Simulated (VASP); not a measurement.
Input of a VASP 6.6.1 run:

File INCAR:

```
  PREC = Accurate
  ENCUT = 520
  EDIFF = 1E-6
  ISMEAR = 0
  SIGMA = 0.15
  LREAL = False
  LASPH = True
  NELM = 100
  ALGO = Fast
  ISIF = 2
  LWAVE = False
  LCHARG = False
  GGA = PS
  NBANDS = 18
```

Contents of KPOINTS:

```
Automatic mesh
0
Gamma
  21 21 12
```

File POSCAR:

```
VOs
1.0
    2.7634120060      0.0000000000      0.0000000000
   -1.3817060030      2.3931849983      0.0000000000
    0.0000000000      0.0000000000      4.2580210000
V Os
1 1
Direct
    0.6666666667      0.3333333333      0.0000000000
    0.0000000000      0.0000000000      0.5000000000
```

Potentials or basis: VASP PAW PBE potentials, release 64 (V_sv, Os).

Launch:

```sh
$ cat potpaw_PBE.64/V_sv/POTCAR potpaw_PBE.64/Os/POTCAR > POTCAR
$ mpirun -np 1 vasp_std > vasp.out
```

**Question.** Estimate the pressure.

**Answer.** -10.1 GPa.

**Question.** What does it give for the band gap on the k mesh?

**Answer.** None (metal or under the smearing width).

Stress tensor (GPa, compression positive):
```
-10.01   0.00   0.00
  0.00 -10.01   0.00
  0.00   0.00 -10.28
```

Caveat: the PAW data sets were made with another functional, which shifts forces and pressure a little. The run has no spin-orbit coupling, so splittings on Os are missing.

Run time: the PBEsol single point behind this (2 atoms in its input) took 82 s (wall time) on one MPI rank of Intel Xeon Platinum 8488C (Sapphire Rapids). The host was shared with other jobs, which can slow a run.
